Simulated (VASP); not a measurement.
MnV, 2 atoms in the cell. It takes space group Pm-3m (No. 221, cubic). The conventional cell has a = 2.900 Å, b = 2.900 Å, c = 2.900 Å, α = 90.00°, β = 90.00°, γ = 90.00°. Mn (site symmetry m-3m) has 8 V at 2.51 Å as nearest neighbours. V (site symmetry m-3m) has 8 Mn at 2.51 Å as nearest neighbours. 

| Quantity | Value |
| --- | --- |
| Program | VASP 6.6.1 |
| Task | single point |
| Functional | PBE |
| Potentials or basis | VASP PAW PBE potentials, release 64 (Mn_pv, V_sv) |
| Cutoff | 520 eV |
| k mesh | 9 × 9 × 9 |
| Occupations | fermi-dirac, width 0.05 eV |
| Spin | collinear spin, ferromagnetic start |
| Starting moments | [4.0, 2.0] μB |
| Further INCAR settings | ALGO = Normal; EDIFF = 1e-07; NBANDS = 24 |

Potentials or basis: VASP PAW PBE potentials, release 64 (Mn_pv, V_sv).

Run with:

```console
$ cat potpaw_PBE.64/Mn_pv/POTCAR potpaw_PBE.64/V_sv/POTCAR > POTCAR
$ mpirun -np 1 vasp_std > vasp.out
```

Hardware: 1 thread of Intel(R) Xeon(R) Platinum 8488C (Sapphire Rapids), with other jobs on the host.

Question: How long does it take, and how much memory?

Answer: It took 44 s on 1 thread of Intel(R) Xeon(R) Platinum 8488C (Sapphire Rapids), on a shared host, peak memory 0.17 GiB. Counts: scf iterations 20, k points 35.
